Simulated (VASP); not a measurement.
Bi2Se3 (Paraguanajuatite), space group R-3m: imaginary dielectric function against photon energy.

Computed with VASP 6.6.1: PBE; plane waves and PAW (Bi_d, Se). Settings: PAW datasets (Bi_d, Se), PAW release PBE 64, 9×9×9 k-mesh, ENCUT 400 eV, ISMEAR 0, SIGMA 0.05 eV. Independent particles: no excitons, no quasiparticle shift.

The imaginary dielectric function has structure finer than the step of the table below, so its rows give means over 1 eV, whole bins alone (the curve runs from 0 to 25.0 eV). Peaks (eV: height): xx 2.1: 52.6; zz 2.5: 46.2.

Absorption under the direct gap is the tail of the CSHIFT broadening, and fine structure depends on the mesh. Imaginary dielectric function against photon energy; means over each step:

| photon energy (eV) | xx | zz |
| --- | --- | --- |
| 1 | 3.76 | 6.02 |
| 2 | 35.2 | 22.1 |
| 3 | 23.7 | 32.1 |
| 4 | 8.52 | 10.4 |
| 5 | 3.93 | 3.20 |
| 6 | 3.10 | 1.49 |
| 7 | 3.43 | 2.38 |
| 8 | 4.55 | 4.76 |
| 9 | 2.76 | 3.52 |
| 10 | 1.98 | 2.30 |
| 11 | 1.48 | 1.63 |
| 12 | 1.38 | 1.39 |
| 13 | 0.995 | 1.04 |
| 14 | 0.770 | 0.780 |
| 15 | 0.647 | 0.723 |
| 16 | 0.531 | 0.504 |
| 17 | 0.443 | 0.361 |
| 18 | 0.279 | 0.256 |
| 19 | 0.248 | 0.234 |
| 20 | 0.190 | 0.206 |
| 21 | 0.158 | 0.160 |
| 22 | 0.128 | 0.127 |
| 23 | 0.127 | 0.119 |
| 24 | 0.187 | 0.199 |

**Question.** What are the main numbers here, and why do they look so?

Light drives vertical transitions, so the absorption sets in only above the least direct gap, 0.21 eV, apart from the broadening. The imaginary dielectric function (xx) has its highest peak at 2.06 eV. It passes 3 % of its top at 0.854 eV.

Run time: 13 min on 4 MPI ranks of AMD EPYC 7R43 (Zen 3), shared host (VASP, SCF and optical response, PBE, Bi2Se3, 5 atoms, k-mesh 9×9×9, cutoff 400 eV).

[Hosts, paths, dates, database ids (printed as entryN), source tags and the programs' standing remarks are cut or masked in the printed files.]
